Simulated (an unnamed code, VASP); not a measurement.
# AlAs in two plane-wave programs

One calculation is typed for both programs; each brings its own data sets and cutoff. How far apart do they land? The cell comes out of the VASP series on this material, whose earlier steps may have relaxed, scaled or displaced it; both programs get it as it stands.

Program: the unnamed code. Level of theory: plane waves, with VASP 6.6.1 beside it; zone-centre phonons at PBEsol. Results are calculated unless marked as measured.

### Step 1. Set-up

The structure is cubic, space group F-43m (No. 216). The conventional cell has a = 5.661 Å, b = 5.661 Å, c = 5.661 Å, α = 90.00°, β = 90.00°, γ = 90.00°. Al has 4 As at 2.45 Å nearest. Nearest to As lie 4 Al at 2.45 Å. Farther neighbours are not listed.

### Step 2. VASP: zone-centre phonons, PBEsol

Second derivatives magnify differences that forces hide, and they need a tight electronic threshold.

Lines of VASP's logs that name or quote its potential files are left out.

File INCAR:

```
SYSTEM = AlAs
PREC = Accurate
ENCUT = 400
EDIFF = 1E-08
NELM = 100
ISMEAR = 0
SIGMA = 0.02
LREAL = .FALSE.
ALGO = Normal
GGA = PS
NBANDS = 10
LORBIT = 11
LWAVE = .FALSE.
LCHARG = .FALSE.
KPAR = 4
IBRION = 8
LEPSILON = .TRUE.
```

File POSCAR:

```
AlAs
1.0
    0.0000000000      2.8304000000      2.8304000000
    2.8304000000      0.0000000000      2.8304000000
    2.8304000000      2.8304000000      0.0000000000
Al As
1 1
Direct
    0.0000000000      0.0000000000      0.0000000000
    0.2500000000      0.2500000000      0.2500000000
```

File KPOINTS:

```
Automatic mesh
0
Gamma
12 12 12
0 0 0
```

PAW data sets: Al and As (PBE family, release 64).

Run with:

```sh
$ mpirun -np 4 vasp_std
```

Numbers of over 12 decimals in the logs are rounded to 6 here.

Output:

```text
[banner, memory and clock lines left out]
running    4 mpi-ranks, on    1 nodes
 distrk:  each k-point on    1 cores,    4 groups
 distr:  one band on    1 cores,    1 groups

 POSCAR found type information on POSCAR AlAs
 POSCAR found :  2 types and       2 ions
|                                                                             |
|               ----> ADVICE to this user running VASP <----                  |
|                                                                             |
|     You enforced a specific xc type in the INCAR file but a different       |
|     [... a line on the potential file left out ...]
|     I HOPE YOU KNOW WHAT YOU ARE DOING!                                     |
|                                                                             |

 LDA part: xc-table for (Slater+PW92), standard interpolation
 POSCAR, INCAR and KPOINTS ok, starting setup
 FFT: planning ... GRIDC
 FFT: planning ... GRID_SOFT
 FFT: planning ... GRID
 WAVECAR not read
 entering main loop
       N       E                     dE             d eps       ncg     rms          rms(c)
DAV:   1     0.104562621255E+02    0.10456E+02   -0.26080E+03  1456   0.477E+02
DAV:   2    -0.957095161055E+01   -0.20027E+02   -0.19022E+02  1882   0.824E+01
DAV:   3    -0.103268363863E+02   -0.75588E+00   -0.75508E+00  1800   0.168E+01
DAV:   4    -0.103318727410E+02   -0.50364E-02   -0.50360E-02  1748   0.163E+00
DAV:   5    -0.103319513219E+02   -0.78581E-04   -0.78581E-04  1706   0.191E-01    0.327E+00
DAV:   6    -0.101123119922E+02    0.21964E+00   -0.36294E-01  1548   0.232E+00    0.187E+00
DAV:   7    -0.100653797334E+02    0.46932E-01   -0.17696E-01  1692   0.173E+00    0.655E-01
DAV:   8    -0.100636245735E+02    0.17552E-02   -0.11110E-02  1546   0.522E-01    0.923E-02
DAV:   9    -0.100636414719E+02   -0.16898E-04   -0.49077E-04  1616   0.127E-01    0.453E-02
DAV:  10    -0.100636880650E+02   -0.46593E-04   -0.58606E-05  1648   0.450E-02    0.638E-03
DAV:  11    -0.100636897182E+02   -0.16532E-05   -0.44806E-06  1760   0.110E-02    0.520E-03
DAV:  12    -0.100636896098E+02    0.10837E-06   -0.17648E-06  1584   0.582E-03    0.315E-03
DAV:  13    -0.100636896081E+02    0.17238E-08   -0.16261E-07  1588   0.194E-03    0.121E-03
DAV:  14    -0.100636896191E+02   -0.11010E-07   -0.35756E-08  1562   0.856E-04    0.180E-04
DAV:  15    -0.100636896156E+02    0.35098E-08   -0.52634E-10   792   0.163E-04
   1 F= -.10063690E+02 E0= -.10063690E+02  d E =-.725985E-31
 Linear response reoptimize wavefunctions to high precision
DAV:   1    -0.100636896133E+02    0.23196E-08   -0.73919E-11   896   0.551E-05
DAV:   2    -0.100636896133E+02   -0.37573E-10   -0.52353E-12   790   0.205E-05
 Linear response G [H, r] |phi>, progress :
  Direction:   1
       N       E                     dE             d eps       ncg     rms
RMM:   1    -0.453733270241E+02   -0.45373E+02    0.27295E+01  3683   0.447E+01
RMM:   2    -0.358772750086E+02    0.94961E+01   -0.30372E+00  2368   0.112E+01
RMM:   3    -0.359211278356E+02   -0.43853E-01    0.12815E-02  2404   0.150E+00
RMM:   4    -0.359277151239E+02   -0.65873E-02    0.73487E-03  2558   0.244E-01
RMM:   5    -0.359285621508E+02   -0.84703E-03    0.21855E-04  2542   0.475E-02
RMM:   6    -0.359285853771E+02   -0.23226E-04    0.40784E-05  2635   0.106E-02
RMM:   7    -0.359285901049E+02   -0.47279E-05   -0.62676E-06  2639   0.263E-03
RMM:   8    -0.359285899065E+02    0.19839E-06   -0.11459E-05  2744   0.876E-04
RMM:   9    -0.359285900060E+02   -0.99524E-07   -0.24097E-06  2457   0.458E-04
RMM:  10    -0.359285897417E+02    0.26433E-06    0.75850E-06  1926   0.360E-04
RMM:  11    -0.359285895286E+02    0.21308E-06   -0.15909E-05  1522   0.342E-04
RMM:  12    -0.359285894388E+02    0.89867E-07   -0.14902E-05  1341   0.338E-04
RMM:  13    -0.359285890650E+02    0.37377E-06    0.26506E-06  1100   0.337E-04
 Linear response G [H, r] |phi>, progress :
  Direction:   2
       N       E                     dE             d eps       ncg     rms
RMM:   1    -0.467982143736E+02   -0.46798E+02   -0.18183E+01  3653   0.433E+01
RMM:   2    -0.377931824816E+02    0.90050E+01   -0.25151E+00  2357   0.107E+01
RMM:   3    -0.378435291863E+02   -0.50347E-01    0.21925E-02  2425   0.141E+00
RMM:   4    -0.378500894825E+02   -0.65603E-02    0.74365E-03  2573   0.232E-01
RMM:   5    -0.378509320760E+02   -0.84259E-03    0.22364E-04  2560   0.455E-02
RMM:   6    -0.378509550842E+02   -0.23008E-04    0.43806E-05  2641   0.999E-03
RMM:   7    -0.378509595822E+02   -0.44980E-05    0.19199E-06  2646   0.251E-03
RMM:   8    -0.378509587974E+02    0.78479E-06    0.17262E-05  2734   0.876E-04
RMM:   9    -0.378509597054E+02   -0.90807E-06   -0.15293E-05  2443   0.495E-04
RMM:  10    -0.378509599208E+02   -0.21537E-06   -0.27362E-05  1830   0.409E-04
[...]
RMM:   3    -0.229302599118E+02   -0.79428E-02   -0.60132E-02  2374   0.135E+00
RMM:   4    -0.229305176507E+02   -0.25774E-03   -0.11974E-03  2506   0.222E-01
RMM:   5    -0.229305339629E+02   -0.16312E-04   -0.50704E-05  2528   0.428E-02
RMM:   6    -0.229305345864E+02   -0.62357E-06   -0.35292E-06  2609   0.101E-02
RMM:   7    -0.229305346384E+02   -0.51947E-07   -0.17053E-06  2620   0.252E-03
RMM:   8    -0.229305346312E+02    0.71526E-08   -0.56810E-06  2615   0.826E-04
[...]
Linear response to external field, progress :
  Direction:   1
       N       E                     dE             d eps       ncg     rms          rms(c)
RMM:   1    -0.112805921289E+01   -0.11281E+01   -0.47723E+00 12775   0.320E+00
RMM:   2    -0.115266502618E+01   -0.24606E-01   -0.11960E-02  9121   0.557E-01    0.146E+00
RMM:   3    -0.110424004406E+01    0.48425E-01   -0.35452E-02  9162   0.841E-01    0.812E-01
RMM:   4    -0.114404357344E+01   -0.39804E-01   -0.36093E-02  9151   0.897E-01    0.155E-01
RMM:   5    -0.116051499401E+01   -0.16471E-01   -0.10733E-03  9266   0.203E-01    0.223E-02
RMM:   6    -0.116106461062E+01   -0.54962E-03   -0.28433E-05  9559   0.305E-02    0.133E-02
RMM:   7    -0.116172327474E+01   -0.65866E-03   -0.69755E-06  9344   0.168E-02    0.117E-03
RMM:   8    -0.116173321351E+01   -0.99388E-05   -0.22621E-07  9981   0.200E-03    0.461E-04
RMM:   9    -0.116172970649E+01    0.35070E-05   -0.10177E-09  9672   0.851E-04    0.926E-05
RMM:  10    -0.116173229384E+01   -0.25873E-05    0.73139E-08  9492   0.158E-04    0.483E-05
RMM:  11    -0.116173118412E+01    0.11097E-05   -0.11811E-07  6493   0.551E-05    0.300E-06
 change of polarisation eV/A/(eV/A) component  1 :     2.136     0.593     0.347
 dielectric tensor                  component  1 :     9.523     2.367     1.384
 Linear response to external field, progress :
  Direction:   2
       N       E                     dE             d eps       ncg     rms          rms(c)
RMM:   1    -0.112801719822E+01   -0.11280E+01   -0.47719E+00 12777   0.320E+00
RMM:   2    -0.115266485523E+01   -0.24648E-01   -0.11960E-02  9118   0.557E-01    0.146E+00
RMM:   3    -0.110423897492E+01    0.48426E-01   -0.35450E-02  9163   0.841E-01    0.812E-01
RMM:   4    -0.114404329098E+01   -0.39804E-01   -0.36089E-02  9149   0.897E-01    0.155E-01
RMM:   5    -0.116051588520E+01   -0.16473E-01   -0.10737E-03  9264   0.203E-01    0.223E-02
RMM:   6    -0.116106508525E+01   -0.54920E-03   -0.28510E-05  9564   0.305E-02    0.133E-02
RMM:   7    -0.116172387976E+01   -0.65879E-03   -0.70152E-06  9341   0.168E-02    0.117E-03
RMM:   8    -0.116173380521E+01   -0.99255E-05   -0.23544E-07  9993   0.200E-03    0.461E-04
RMM:   9    -0.116173030161E+01    0.35036E-05   -0.18344E-08  9678   0.850E-04    0.930E-05
RMM:  10    -0.116173289233E+01   -0.25907E-05    0.35180E-08  9491   0.158E-04    0.483E-05
RMM:  11    -0.116173182902E+01    0.10633E-05   -0.30345E-08  6425   0.544E-05    0.501E-06
 change of polarisation eV/A/(eV/A) component  2 :     0.490     2.136     0.370
 dielectric tensor                  component  2 :     1.957     9.523     1.478
 Linear response to external field, progress :
  Direction:   3
       N       E                     dE             d eps       ncg     rms          rms(c)
RMM:   1    -0.112842768023E+01   -0.11284E+01   -0.47760E+00 12775   0.320E+00
RMM:   2    -0.115266576376E+01   -0.24238E-01   -0.11935E-02  9122   0.557E-01    0.146E+00
RMM:   3    -0.110424017127E+01    0.48426E-01   -0.35433E-02  9165   0.841E-01    0.812E-01
RMM:   4    -0.114404524592E+01   -0.39805E-01   -0.36081E-02  9150   0.897E-01    0.155E-01
RMM:   5    -0.116051488564E+01   -0.16470E-01   -0.10732E-03  9268   0.203E-01    0.223E-02
RMM:   6    -0.116106543591E+01   -0.55055E-03   -0.28468E-05  9574   0.305E-02    0.133E-02
RMM:   7    -0.116172385757E+01   -0.65842E-03   -0.69868E-06  9331   0.168E-02    0.117E-03
RMM:   8    -0.116173381074E+01   -0.99532E-05   -0.22711E-07  9980   0.200E-03    0.461E-04
RMM:   9    -0.116173030900E+01    0.35017E-05   -0.12575E-08  9677   0.850E-04    0.930E-05
RMM:  10    -0.116173289858E+01   -0.25896E-05    0.53710E-08  9472   0.158E-04    0.482E-05
RMM:  11    -0.116173183455E+01    0.10640E-05   -0.46678E-08  6497   0.546E-05    0.492E-06
 change of polarisation eV/A/(eV/A) component  3 :     0.412     0.528     2.136
 dielectric tensor                  component  3 :     1.646     2.106     9.523
 Linear response DOF=           2
 Linear response progress:
  Degree of freedom:   1/  2
       N       E                     dE             d eps       ncg     rms          rms(c)
RMM:   1    -0.701243526087E-02   -0.70124E-02    0.13028E-03 13305   0.535E-01
RMM:   2    -0.594202797091E-02    0.10704E-02   -0.40826E-04  8715   0.133E-01    0.479E-02
RMM:   3    -0.588489067000E-02    0.57137E-04   -0.15451E-05  9232   0.275E-02    0.295E-02
RMM:   4    -0.583838094172E-02    0.46510E-04    0.85790E-06  8929   0.230E-02    0.224E-03
RMM:   5    -0.583171840960E-02    0.66625E-05    0.13092E-06  9474   0.320E-03    0.832E-04
RMM:   6    -0.582803557093E-02    0.36828E-05    0.36865E-07  9374   0.118E-03    0.290E-04
RMM:   7    -0.582754565462E-02    0.48992E-06    0.24084E-07  9492   0.334E-04    0.682E-05
RMM:   8    -0.582755618446E-02   -0.10530E-07    0.49545E-09  9691   0.712E-05    0.272E-05
RMM:   9    -0.582755709244E-02   -0.90798E-09   -0.26368E-08  9686   0.307E-05    0.400E-06
 first order change of Fermi-energy  -0.18521E-01
 force on displaced ion       1 direction 1 :  -9.345   0.000   0.000
 Born effective charge ion    1 direction 1 :   2.135   0.000   0.000
 Linear response progress:
  Degree of freedom:   2/  2
       N       E                     dE             d eps       ncg     rms          rms(c)
RMM:   1    -0.448012094535E-01   -0.44801E-01    0.86931E-02 12741   0.116E+00
RMM:   2    -0.449539076937E-01   -0.15270E-03   -0.71841E-04  8919   0.191E-01    0.860E-02
RMM:   3    -0.451307928904E-01   -0.17689E-03   -0.39700E-05  9232   0.416E-02    0.491E-02
RMM:   4    -0.455301460949E-01   -0.39935E-03   -0.38135E-05  9052   0.382E-02    0.627E-03
RMM:   5    -0.455265611142E-01    0.35850E-05    0.19327E-06  9450   0.750E-03    0.212E-03
RMM:   6    -0.455218091435E-01    0.47520E-05    0.79511E-08  9706   0.107E-03    0.131E-03
RMM:   7    -0.455182983809E-01    0.35108E-05    0.44222E-08  9573   0.544E-04    0.170E-04
RMM:   8    -0.455179492924E-01    0.34909E-06    0.14670E-08  9891   0.131E-04    0.321E-05
RMM:   9    -0.455180504825E-01   -0.10119E-06   -0.16498E-08  9830   0.503E-05    0.670E-06
RMM:  10    -0.455180610346E-01   -0.10552E-07   -0.16024E-08 10469   0.202E-05    0.419E-06
RMM:  11    -0.455180659222E-01   -0.48877E-08   -0.89361E-09  9396   0.164E-05    0.126E-06
 first order change of Fermi-energy   0.18723E-01
 force on displaced ion       2 direction 1 :  -9.345   0.000   0.000
 Born effective charge ion    2 direction 1 :  -2.141   0.000   0.000
 Born effective charges drift removed
 Linear response finished
```

Hardware: 4 MPI ranks of AMD EPYC 7R43 (Zen 3), shared host.

OUTCAR, selected parts (step 2):

```text
ion  position               nearest neighbor table
   1  0.000  0.000  0.000-   2 2.45   2 2.45   2 2.45   2 2.45
   2  0.250  0.250  0.250-   1 2.45   1 2.45   1 2.45   1 2.45

  LATTYP: Found a face centered cubic cell.
 ALAT       =     5.6608000000

 Subroutine GETGRP returns: Found 24 space group operations
 (whereof 24 operations were pure point group operations)

The static configuration has the point symmetry T_d .

 Found     72 irreducible k-points:

   k-points           NKPTS =     72   k-points in BZ     NKDIM =     72   number of bands    NBANDS=     10

   dimension x,y,z NGX =    28 NGY =   28 NGZ =   28
   dimension x,y,z NGXF=    56 NGYF=   56 NGZF=   56

   ENCUT  =  400.0 eV  29.40 Ry    5.42 a.u.   6.53  6.53  6.53*2*pi/ulx,y,z

   NELECT =       8.0000    total number of electrons

 k-points in reciprocal lattice and weights: Automatic mesh
   0.00000000  0.00000000  0.00000000       0.001
   0.08333333  0.00000000  0.00000000       0.005
   0.16666667  0.00000000  0.00000000       0.005
   0.25000000  0.00000000  0.00000000       0.005
   0.33333333  0.00000000  0.00000000       0.005
   0.41666667  0.00000000  0.00000000       0.005
   0.50000000  0.00000000  0.00000000       0.002
   0.08333333  0.08333333  0.00000000       0.003
   0.16666667  0.08333333  0.00000000       0.014
[...]
-0.33333333  0.50000000  0.16666667       0.007
  -0.25000000  0.50000000  0.25000000       0.003

 average (electrostatic) potential at core
       1 -75.9411       2 -49.4190

  Total        0.2287505      0.2287505      0.2287505      0.0000000      0.0000000      0.0000000
  in kB        8.0816358      8.0816358      8.0816358      0.0000000      0.0000000      0.0000000
  external PRESSURE =       8.0816358 kB  Pullay stress =       0.0000000 kB

  energy-cutoff  :      400.00
  volume of cell :       45.35
      direct lattice vectors                 reciprocal lattice vectors
     0.000000000  2.830400000  2.830400000    -0.176653477  0.176653477  0.176653477
     2.830400000  0.000000000  2.830400000     0.176653477 -0.176653477  0.176653477
     2.830400000  2.830400000  0.000000000     0.176653477  0.176653477 -0.176653477

 POSITION                                       TOTAL-FORCE (eV/Angst)
 -----------------------------------------------------------------------------------
      0.00000      0.00000      0.00000         0.000000      0.000000      0.000000
      1.41520      1.41520      1.41520        -0.000000     -0.000000     -0.000000
 -----------------------------------------------------------------------------------
    total drift:                                0.000000      0.000000      0.000000

 MACROSCOPIC STATIC DIELECTRIC TENSOR (including local field effects in DFT)
 ------------------------------------------------------
           9.523381    -0.000000     0.000000
          -0.000000     9.523381    -0.000000
           0.000000    -0.000000     9.523381
 ------------------------------------------------------

 PIEZOELECTRIC TENSOR (including local field effects)  for field in x, y, z        (C/m^2)
          XX          YY          ZZ          XY          YZ          ZX
  --------------------------------------------------------------------------------
  x    -0.00000     0.00000     0.00000    -0.00000    -0.66477     0.00000
  y     0.00000    -0.00000     0.00000     0.00000    -0.00000    -0.66477
  z     0.00000     0.00000    -0.00000    -0.66477     0.00000    -0.00000

 BORN EFFECTIVE CHARGES (including local field effects) (in |e|, cummulative output)
 ---------------------------------------------------------------------------------
 ion    1
    1     2.13632    -0.00000     0.00000
    2     0.00000     2.13632     0.00000
    3     0.00000     0.00000     2.13632
 ion    2
    1    -2.13632     0.00000     0.00000
    2    -0.00000    -2.13632    -0.00000
    3    -0.00000    -0.00000    -2.13632

 Eigenvectors and eigenvalues of the dynamical matrix
 ----------------------------------------------------

   1 f  =   10.730000 THz    67.418579 2PiTHz  357.914277 cm-1    44.375695 meV
             X         Y         Z           dx          dy          dz
      0.000000  0.000000  0.000000    -0.857448    0.000000    0.000000
      1.415200  1.415200  1.415200     0.514570    0.000000    0.000000

   2 f  =   10.730000 THz    67.418579 2PiTHz  357.914277 cm-1    44.375695 meV
             X         Y         Z           dx          dy          dz
      0.000000  0.000000  0.000000     0.000000    0.000000   -0.857448
      1.415200  1.415200  1.415200     0.000000    0.000000    0.514570

   3 f  =   10.730000 THz    67.418579 2PiTHz  357.914277 cm-1    44.375695 meV
             X         Y         Z           dx          dy          dz
      0.000000  0.000000  0.000000     0.000000   -0.857448   -0.000000
      1.415200  1.415200  1.415200     0.000000    0.514570    0.000000

   4 f/i=    0.000133 THz     0.000834 2PiTHz    0.004426 cm-1     0.000549 meV
             X         Y         Z           dx          dy          dz
      0.000000  0.000000  0.000000     0.000000   -0.374150    0.353262
      1.415200  1.415200  1.415200     0.000000   -0.623461    0.588654

   5 f/i=    0.000133 THz     0.000834 2PiTHz    0.004426 cm-1     0.000549 meV
             X         Y         Z           dx          dy          dz
      0.000000  0.000000  0.000000    -0.514570    0.000000    0.000000
      1.415200  1.415200  1.415200    -0.857448    0.000000    0.000000

   6 f/i=    0.000133 THz     0.000834 2PiTHz    0.004426 cm-1     0.000549 meV
             X         Y         Z           dx          dy          dz
      0.000000  0.000000  0.000000     0.000000   -0.353262   -0.374150
      1.415200  1.415200  1.415200     0.000000   -0.588654   -0.623461

 MACROSCOPIC STATIC DIELECTRIC TENSOR IONIC CONTRIBUTION
 ------------------------------------------------------
           1.948685    -0.000000     0.000000
          -0.000000     1.948685     0.000000
           0.000000     0.000000     1.948685
 ------------------------------------------------------

 ELASTIC MODULI CONTR FROM IONIC RELAXATION (kBar)
 Direction    XX          YY          ZZ          XY          YZ          ZX
 --------------------------------------------------------------------------------
 XX          -0.0000      0.0000      0.0000     -0.0000      0.0000      0.0000
 YY           0.0000     -0.0000      0.0000     -0.0000     -0.0000     -0.0000
 ZZ           0.0000      0.0000     -0.0000      0.0000     -0.0000      0.0000
 XY          -0.0000     -0.0000      0.0000   -248.4968      0.0000      0.0000
 YZ           0.0000     -0.0000     -0.0000      0.0000   -248.4968      0.0000
 ZX           0.0000     -0.0000      0.0000      0.0000      0.0000   -248.4968
 --------------------------------------------------------------------------------

 PIEZOELECTRIC TENSOR IONIC CONTR  for field in x, y, z        (C/m^2)
          XX          YY          ZZ          XY          YZ          ZX
  --------------------------------------------------------------------------------
  x    -0.00000     0.00000     0.00000     0.00000     0.65479    -0.00000
  y    -0.00000     0.00000    -0.00000     0.00000     0.00000     0.65479
  z     0.00000     0.00000    -0.00000     0.65479     0.00000     0.00000
```

The dielectric response converges more slowly with the mesh than energies do, so tensor and charges may still move on a finer one.

(Continued in part 2 of 2.)

[Lines on the potential files, build, host, timing and source positions are cut from VASP's logs without a mark.]

[Logs are printed without paths, hosts, clocks, repeated set-up lines and the standing remarks that a program may print on its own settings, such as how far it seeks lower states.]

[Hosts, paths, dates, database ids (printed as entryN), source tags and the programs' standing remarks are cut or masked in the printed files.]
